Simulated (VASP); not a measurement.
# MnRh (Pm-3m) in VASP: notebook

Runs on MnRh. Level: PBEsol. Tasks: single point.

All numbers are computed with VASP 6.6.1; they aren't measurements. Logs are shortened: lines on timing, memory, paths and dates and some standing lists are left out, and cuts for length are marked.

## (1) The crystal as given

It takes space group Pm-3m (No. 221, cubic). Conventional cell: a = 3.044 Å, b = 3.044 Å, c = 3.044 Å, α = 90.00°, β = 90.00°, γ = 90.00°. Mn (site symmetry m-3m) has 8 Rh at 2.64 Å as nearest neighbours. Rh (site symmetry m-3m) is surrounded by 8 Mn at 2.64 Å.

## (2) Single point, PBEsol, collinear spin, typed start

Contents of INCAR:

```
SYSTEM = MnRh
  ALGO = Normal
  EDIFF = 1E-6
  ENCUT = 520
  GGA = PS
  ISIF = 2
  ISMEAR = 0
  ISPIN = 2
  LASPH = .TRUE.
  LCHARG = .TRUE.
  LELF = .TRUE.
  LMAXMIX = 4
  LORBIT = 11
  LREAL = .FALSE.
  LVHAR = .TRUE.
  LWAVE = .FALSE.
  MAGMOM = 3.79 0.66
  NBANDS = 25
  NELM = 150
  PREC = Accurate
  SIGMA = 0.15
```

Contents of KPOINTS:

```
k-points
0
G
  16 16 16
  0 0 0
```

Contents of POSCAR:

```
MnRh
1.0
    3.0440000000      0.0000000000      0.0000000000
    0.0000000000      3.0440000000      0.0000000000
    0.0000000000      0.0000000000      3.0440000000
Mn Rh
1 1
Direct
    0.0000000000      0.0000000000      0.0000000000
    0.5000000000      0.5000000000      0.5000000000
```

Potentials or basis: VASP PAW PBE potentials, release 64 (Mn_pv, Rh_pv).

Started as:

```bash
> cat potpaw_PBE.64/Mn_pv/POTCAR potpaw_PBE.64/Rh_pv/POTCAR > POTCAR
> mpirun -np 1 vasp_std > vasp.out
```

OUTCAR:

```text
SYSTEM = MnRh
   EDIFF = 1E-6
   ENCUT = 520
   GGA = PS
   ISIF = 2
   ISMEAR = 0
   ISPIN = 2
   LASPH = .TRUE.
   LORBIT = 11
   LREAL = .FALSE.
   NELM = 150
   PREC = Accurate

 ion  position               nearest neighbor table
   1  0.000  0.000  0.000-   2 2.64   2 2.64   2 2.64   2 2.64   2 2.64   2 2.64   2 2.64   2 2.64

   2  0.500  0.500  0.500-   1 2.64   1 2.64   1 2.64   1 2.64   1 2.64   1 2.64   1 2.64   1 2.64

  LATTYP: Found a simple cubic cell.
 ALAT       =     3.0440000000

  Lattice vectors:

 A1 = (   3.0440000000,   0.0000000000,   0.0000000000)
 A2 = (   0.0000000000,   3.0440000000,   0.0000000000)
 A3 = (   0.0000000000,   0.0000000000,   3.0440000000)

Analysis of symmetry for initial positions (statically):
=====================================================================
 Subroutine PRICEL returns:
 Original cell was already a primitive cell.

 Routine SETGRP: Setting up the symmetry group for a
 simple cubic supercell.

 Subroutine GETGRP returns: Found 48 space group operations
 (whereof 48 operations were pure point group operations)
 out of a pool of 48 trial point group operations.

The static configuration has the point symmetry O_h .

Analysis of symmetry for dynamics (positions and initial velocities):
=====================================================================
 Subroutine PRICEL returns:
 Original cell was already a primitive cell.

 Routine SETGRP: Setting up the symmetry group for a
 simple cubic supercell.

 Subroutine GETGRP returns: Found 48 space group operations
 (whereof 48 operations were pure point group operations)
 out of a pool of 48 trial point group operations.

The dynamic configuration has the point symmetry O_h .

Analysis of structural, dynamic, and magnetic symmetry:
=====================================================================
 Subroutine PRICEL returns:
 Original cell was already a primitive cell.

 Routine SETGRP: Setting up the symmetry group for a
 simple cubic supercell.

 Subroutine GETGRP returns: Found 48 space group operations
 (whereof 48 operations were pure point group operations)
 out of a pool of 48 trial point group operations.

The overall configuration has the point symmetry O_h .

 Subroutine INISYM returns: Found 48 space group operations
 (whereof 48 operations are pure point group operations),
 and found     1 'primitive' translations

----------------------------------------------------------------------------------------

                                     Primitive cell

  volume of cell :      28.2055

  direct lattice vectors                    reciprocal lattice vectors
     3.044000000  0.000000000  0.000000000     0.328515112  0.000000000  0.000000000
     0.000000000  3.044000000  0.000000000     0.000000000  0.328515112  0.000000000
     0.000000000  0.000000000  3.044000000     0.000000000  0.000000000  0.328515112

  length of vectors
     3.044000000  3.044000000  3.044000000     0.328515112  0.328515112  0.328515112

  position of ions in fractional coordinates (direct lattice)
     0.000000000  0.000000000  0.000000000
     0.500000000  0.500000000  0.500000000

  ion indices of the primitive-cell ions
   primitive index   ion index
                 1           1
                 2           2

----------------------------------------------------------------------------------------

 KPOINTS: k-points

Automatic generation of k-mesh.
 Grid dimensions read from file:
 generate k-points for:   16   16   16

 Generating k-lattice:

  Cartesian coordinates                     Fractional coordinates (reciprocal lattice)
     0.020532194  0.000000000  0.000000000     0.062500000  0.000000000  0.000000000
     0.000000000  0.020532194  0.000000000     0.000000000  0.062500000  0.000000000
     0.000000000  0.000000000  0.020532194     0.000000000  0.000000000  0.062500000

  Length of vectors
     0.020532194  0.020532194  0.020532194

  Shift w.r.t. Gamma in fractional coordinates (k-lattice)
     0.000000000  0.000000000  0.000000000

 Subroutine IBZKPT returns following result:
 ===========================================

 Found    165 irreducible k-points:

 Following reciprocal coordinates:
            Coordinates               Weight
  0.000000  0.000000  0.000000      1.000000
  0.062500  0.000000  0.000000      6.000000
  0.125000  0.000000  0.000000      6.000000
  0.187500  0.000000  0.000000      6.000000
  0.250000  0.000000  0.000000      6.000000
  0.312500  0.000000  0.000000      6.000000
[... 16 lines left out ...]
  0.437500  0.125000  0.000000     24.000000
  0.500000  0.125000  0.000000     12.000000
 [... further k-points ...]
   k-points           NKPTS =    165   k-points in BZ     NKDIM =    165   number of bands    NBANDS=     25
   number of dos      NEDOS =    301   number of ions     NIONS =      2
   total plane-waves  NPLWV =  13824
   dimension x,y,z NGX =    24 NGY =   24 NGZ =   24
   dimension x,y,z NGXF=    48 NGYF=   48 NGZF=   48
   ions per type =               1   1
   NGX,Y,Z   is equivalent  to a cutoff of  13.11, 13.11, 13.11 a.u.
   NGXF,Y,Z  is equivalent  to a cutoff of  26.21, 26.21, 26.21 a.u.
 SYSTEM =  MnRh
   PREC   = accura    normal or accurate (medium, high low for compatibility)
   ISTART =      0    job   : 0-new  1-cont  2-samecut
   ICHARG =      2    charge: 1-file 2-atom 10-const
   ISPIN  =      2    spin polarized calculation?
   LNONCOLLINEAR =      F non collinear calculations
   LSORBIT =      F    spin-orbit coupling
   LASPH  =      T    aspherical Exc in radial PAW
   ENCUT  =  520.0 eV  38.22 Ry    6.18 a.u.   5.66  5.66  5.66*2*pi/ulx,y,z
   NELM   =    150;   NELMIN=  2; NELMDL= -5     # of ELM steps
   EDIFF  = 0.1E-05   stopping-criterion for ELM
   LREAL  =      F    real-space projection
   EDIFFG = 0.1E-04   stopping-criterion for IOM
   NSW    =      0    number of steps for IOM
   IBRION =     -1    ionic relax: 0-MD 1-quasi-New 2-CG
   NFREE  =      0    steps in history (QN), initial steepest desc. (CG)
   ISIF   =      2    stress and relaxation
   ISYM   =      2    0-nonsym 1-usesym 2-fastsym
   POTIM  = 0.5000    time-step for ionic-motion
   TEBEG  =    0.0;   TEEND  =   0.0 temperature during run
   PSTRESS=    0.0 pullay stress
   NELECT =      28.0000    total number of electrons
   NUPDOWN=      -1.0000    fix difference up-down
   EMIN   =  10.00;   EMAX   =-10.00  energy-range for DOS
   EFERMI =   0.00;   METHOD = LEGACY
   ISMEAR =     0;   SIGMA  =   0.15  broadening in eV -4-tet -1-fermi 0-gaus
   EFERMI_NEDOS =   21; number of points for ismear=-14 and -15
   IALGO  =     38    algorithm
   IMIX   =      4    mixing-type and parameters
     AMIX     =   0.40;   BMIX     =  1.00
     AMIX_MAG =   1.60;   BMIX_MAG =  1.00
  volume/ion in A,a.u.               =      14.10        95.17
  Fermi-wavevector in a.u.,A,eV,Ry     =   1.633113  3.086136 36.287521  2.667058
  Thomas-Fermi vector in A             =   2.724972
   LORBIT       =     11    0 simple, 1 ext, 2 COOP (PROOUT), +10 PAW based schemes
   GGA     = PS    functional components
   LHFCALC =     F    Hartree Fock is set to
   AEXX    =    0.0000 exact exchange contribution
   IVDW    =     0    specifies the selected vdW correction
   LEPSILON=     F    determine dielectric tensor
   LRPA    =     F    only Hartree local field effects (RPA)
 spin polarized calculation
 Gauss-broadening in eV      SIGMA  =   0.15
  energy-cutoff  :      520.00
  volume of cell :       28.21
 maximum number of plane-waves:       776
 NGX is ok and might be reduce to    24
   NGX = 11   NGY = 11   NGZ = 11

 number of electron      28.0000021 magnetization       4.0936105

 Free energy of the ion-electron system (eV)
  ---------------------------------------------------
  ext. energy  EPLUGINS =         0.00000000
  ---------------------------------------------------
  free energy    TOTEN  =       -17.95072950 eV

  energy without entropy =      -17.93253550  energy(sigma->0) =      -17.94163250

 E-fermi :   9.3172     XC(G=0): -13.2718

 val. band max:        9.3018591819   @ k =   0.3125   0.1250   0.0625
 cond. band min:       9.3243303510   @ k =   0.5000   0.0000   0.0000
 fundamental gap:      0.0224711691
 Fermi energy:         9.3171765419

 spin component 1

 k-point     1 :       0.0000    0.0000    0.0000
  band No.  band energies     occupation
      1     -40.1716      1.00000
      2     -40.1716      1.00000
      3     -40.1716      1.00000
      4     -36.9612      1.00000
      5     -36.9612      1.00000
      6     -36.9612      1.00000
[... 17 lines left out ...]
     24      28.9246      0.00000
     25      28.9246      0.00000
[... 621 lines left out ...]
      3     -40.1602      1.00000
      4     -37.0753      1.00000
      5     -36.9752      1.00000
      6     -36.9608      1.00000
[... 17 lines left out ...]
     24      27.1181      0.00000
     25      28.2710      0.00000

 [... further k-points ...]

 spin component 2

 k-point     1 :       0.0000    0.0000    0.0000
  band No.  band energies     occupation
      1     -36.6728      1.00000
      2     -36.6728      1.00000
      3     -36.6728      1.00000
      4     -36.3129      1.00000
      5     -36.3129      1.00000
      6     -36.3129      1.00000
[... 17 lines left out ...]
     24      29.1006      0.00000
     25      29.1006      0.00000
[... 621 lines left out ...]
      3     -36.5195      1.00000
      4     -36.4535      1.00000
      5     -36.4292      1.00000
      6     -36.4211      1.00000
[... 17 lines left out ...]
     24      27.5458      0.00000
     25      29.0562      0.00000

 [... further k-points ...]
[... 5 lines left out ...]
  --------------------------------------------------------------------------------------
  -------------------------------------------------------------------------------------
  Total       -1.7738154     -1.7738154     -1.7738154      0.0000000     -0.0000000      0.0000000
  in kB     -100.7592800   -100.7592800   -100.7592800      0.0000000     -0.0000000      0.0000000
  external PRESSURE =    -100.7592800 kB  Pullay stress =       0.0000000 kB

 VOLUME and BASIS-vectors are now :
 -----------------------------------------------------------------------------
  energy-cutoff  :      520.00
  volume of cell :       28.21
      direct lattice vectors                 reciprocal lattice vectors
     3.044000000  0.000000000  0.000000000     0.328515112  0.000000000  0.000000000
     0.000000000  3.044000000  0.000000000     0.000000000  0.328515112  0.000000000
     0.000000000  0.000000000  3.044000000     0.000000000  0.000000000  0.328515112

 POSITION                                       TOTAL-FORCE (eV/Angst)
 -----------------------------------------------------------------------------------
      0.00000      0.00000      0.00000         0.000000      0.000000      0.000000
      1.52200      1.52200      1.52200         0.000000      0.000000      0.000000
 -----------------------------------------------------------------------------------
    total drift:                                0.000000      0.000000     -0.000000

  FREE ENERGIE OF THE ION-ELECTRON SYSTEM (eV)
  ---------------------------------------------------
  free  energy   TOTEN  =       -17.9507295046 eV

  energy  without entropy=      -17.9325355036  energy(sigma->0) =      -17.94163250

 total charge

# of ion       s       p       d       tot
------------------------------------------
    1        0.348   6.278   4.932  11.558
    2        0.385   6.259   7.139  13.783
--------------------------------------------------
tot          0.733  12.537  12.070  25.341

 magnetization (x)

# of ion       s       p       d       tot
------------------------------------------
    1        0.019   0.016   3.446   3.481
    2       -0.018  -0.010   0.533   0.505
--------------------------------------------------
tot          0.001   0.006   3.979   3.986
```

Run time: 90 s. Hardware: 1 thread of AMD EPYC 9R45 (Zen 5), shared host; peak memory 0.25 GiB.

Results:

* Free energy: -17.9507 eV
* Pressure: -10.1 GPa
* Band gap on the k mesh: none (metal or under the smearing width)
* Net moment: 4.09 μB per cell
* Site moments: Mn +3.48; Rh +0.51 μB
* Valence electrons inside the program's atomic spheres: Mn 11.56; Rh 13.78

Caveat: the PAW data sets were made with another functional, which shifts forces and pressure a little.

## (3) Single point, PBEsol, collinear spin, typed start

Contents of INCAR:

```
ALGO     = Normal         # electronic algorithm
EDIFF    = 1E-6           # SCF threshold, eV
ENCUT    = 520            # plane-wave cutoff, eV
GGA      = PS             # functional
ISIF     = 2              # what is computed and relaxed
ISMEAR   = 0              # smearing method
ISPIN    = 2              # spin polarisation
LASPH    = True           # aspherical terms in the spheres
LCHARG   = False          # write CHGCAR
LMAXMIX  = 4              # l up to which the mixer works
LORBIT   = 11             # projections on sites
LREAL    = False          # projectors in reciprocal space
LWAVE    = False          # write WAVECAR
MAGMOM   = 3.79 0.66      # initial moments
NBANDS   = 25             # bands
NELM     = 150            # most SCF steps
PREC     = Accurate       # precision mode
SIGMA    = 0.15           # smearing width, eV
```

Contents of KPOINTS:

```
k-points
0
Gamma
  18 18 18
```

POSCAR is that of step 2.

Potentials or basis: VASP PAW PBE potentials, release 64 (Mn_pv, Rh_pv).

Started as:

```bash
> cat potpaw_PBE.64/Mn_pv/POTCAR potpaw_PBE.64/Rh_pv/POTCAR > POTCAR
> mpirun -np 1 vasp_std > vasp.out
```

OUTCAR:

```text
EDIFF = 1E-6
   ENCUT = 520
   GGA = PS
   ISIF = 2
   ISMEAR = 0
   ISPIN = 2
   LASPH = True
   LORBIT = 11
   LREAL = False
   NELM = 150
   PREC = Accurate

 ion  position               nearest neighbor table
   1  0.000  0.000  0.000-   2 2.64   2 2.64   2 2.64   2 2.64   2 2.64   2 2.64   2 2.64   2 2.64

   2  0.500  0.500  0.500-   1 2.64   1 2.64   1 2.64   1 2.64   1 2.64   1 2.64   1 2.64   1 2.64

  LATTYP: Found a simple cubic cell.
 ALAT       =     3.0440000000

  Lattice vectors:

 A1 = (   3.0440000000,   0.0000000000,   0.0000000000)
[... 1561 lines left out ...]

 VOLUME and BASIS-vectors are now :
 -----------------------------------------------------------------------------
  energy-cutoff  :      520.00
  volume of cell :       28.21
      direct lattice vectors                 reciprocal lattice vectors
     3.044000000  0.000000000  0.000000000     0.328515112  0.000000000  0.000000000
     0.000000000  3.044000000  0.000000000     0.000000000  0.328515112  0.000000000
     0.000000000  0.000000000  3.044000000     0.000000000  0.000000000  0.328515112

 POSITION                                       TOTAL-FORCE (eV/Angst)
 -----------------------------------------------------------------------------------
      0.00000      0.00000      0.00000         0.000000      0.000000      0.000000
      1.52200      1.52200      1.52200         0.000000      0.000000      0.000000
 -----------------------------------------------------------------------------------
    total drift:                                0.000000      0.000000     -0.000000

  FREE ENERGIE OF THE ION-ELECTRON SYSTEM (eV)
  ---------------------------------------------------
  free  energy   TOTEN  =       -17.9503263483 eV

  energy  without entropy=      -17.9320094107  energy(sigma->0) =      -17.94116788

 total charge

# of ion       s       p       d       tot
------------------------------------------
    1        0.348   6.278   4.932  11.558
    2        0.385   6.259   7.139  13.783
--------------------------------------------------
tot          0.733  12.537  12.070  25.341

 magnetization (x)

# of ion       s       p       d       tot
------------------------------------------
    1        0.019   0.016   3.446   3.481
    2       -0.018  -0.010   0.532   0.504
--------------------------------------------------
tot          0.001   0.006   3.978   3.985
```

It took 2 min on 1 thread of AMD EPYC 9R45 (Zen 5), shared host; peak memory 0.3 GiB.

Results:

- Free energy: -17.9503 eV
- Pressure: -10.2 GPa
- Band gap on the k mesh: none (metal or under the smearing width)
- Net moment: 4.09 μB per cell
- Site moments: Mn +3.48; Rh +0.50 μB
- Valence electrons inside the program's atomic spheres: Mn 11.56; Rh 13.78

Levels at points of the mesh, in eV from the Fermi level:
Spin up:
```
           k point  band 14  band 15  band 16  band 17  band 18  band 19
(0.00, 0.00, 0.00)    -1.08     0.28     0.28     0.28     8.53     8.53
(0.50, 0.00, 0.00)    -2.09    -1.52    -0.97    -0.21     1.01    14.21
(0.50, 0.50, 0.00)    -0.28     0.49     0.49     0.56     0.56     7.03
(0.50, 0.50, 0.50)    -1.16    -0.22    -0.22     7.69     7.94     7.94
```
Spin down:
```tsv
k point	band 8	band 9	band 10	band 11	band 12	band 13	band 14	band 15	band 16	band 17
(0.00, 0.00, 0.00)	-4.18	-4.18	-1.41	-1.41	-1.41	1.62	1.62	2.58	2.58	2.58
(0.50, 0.00, 0.00)	-3.16	-3.03	-1.88	-1.88	-0.72	0.01	0.85	0.85	1.58	1.69
(0.50, 0.50, 0.00)	-4.04	-2.69	-2.69	0.34	0.90	0.93	0.93	1.86	2.57	2.87
(0.50, 0.50, 0.50)	-3.64	-3.64	-0.77	-0.77	-0.77	0.41	0.41	2.62	2.62	9.12
```

Caveat: the PAW data sets were made with another functional, which shifts forces and pressure a little.
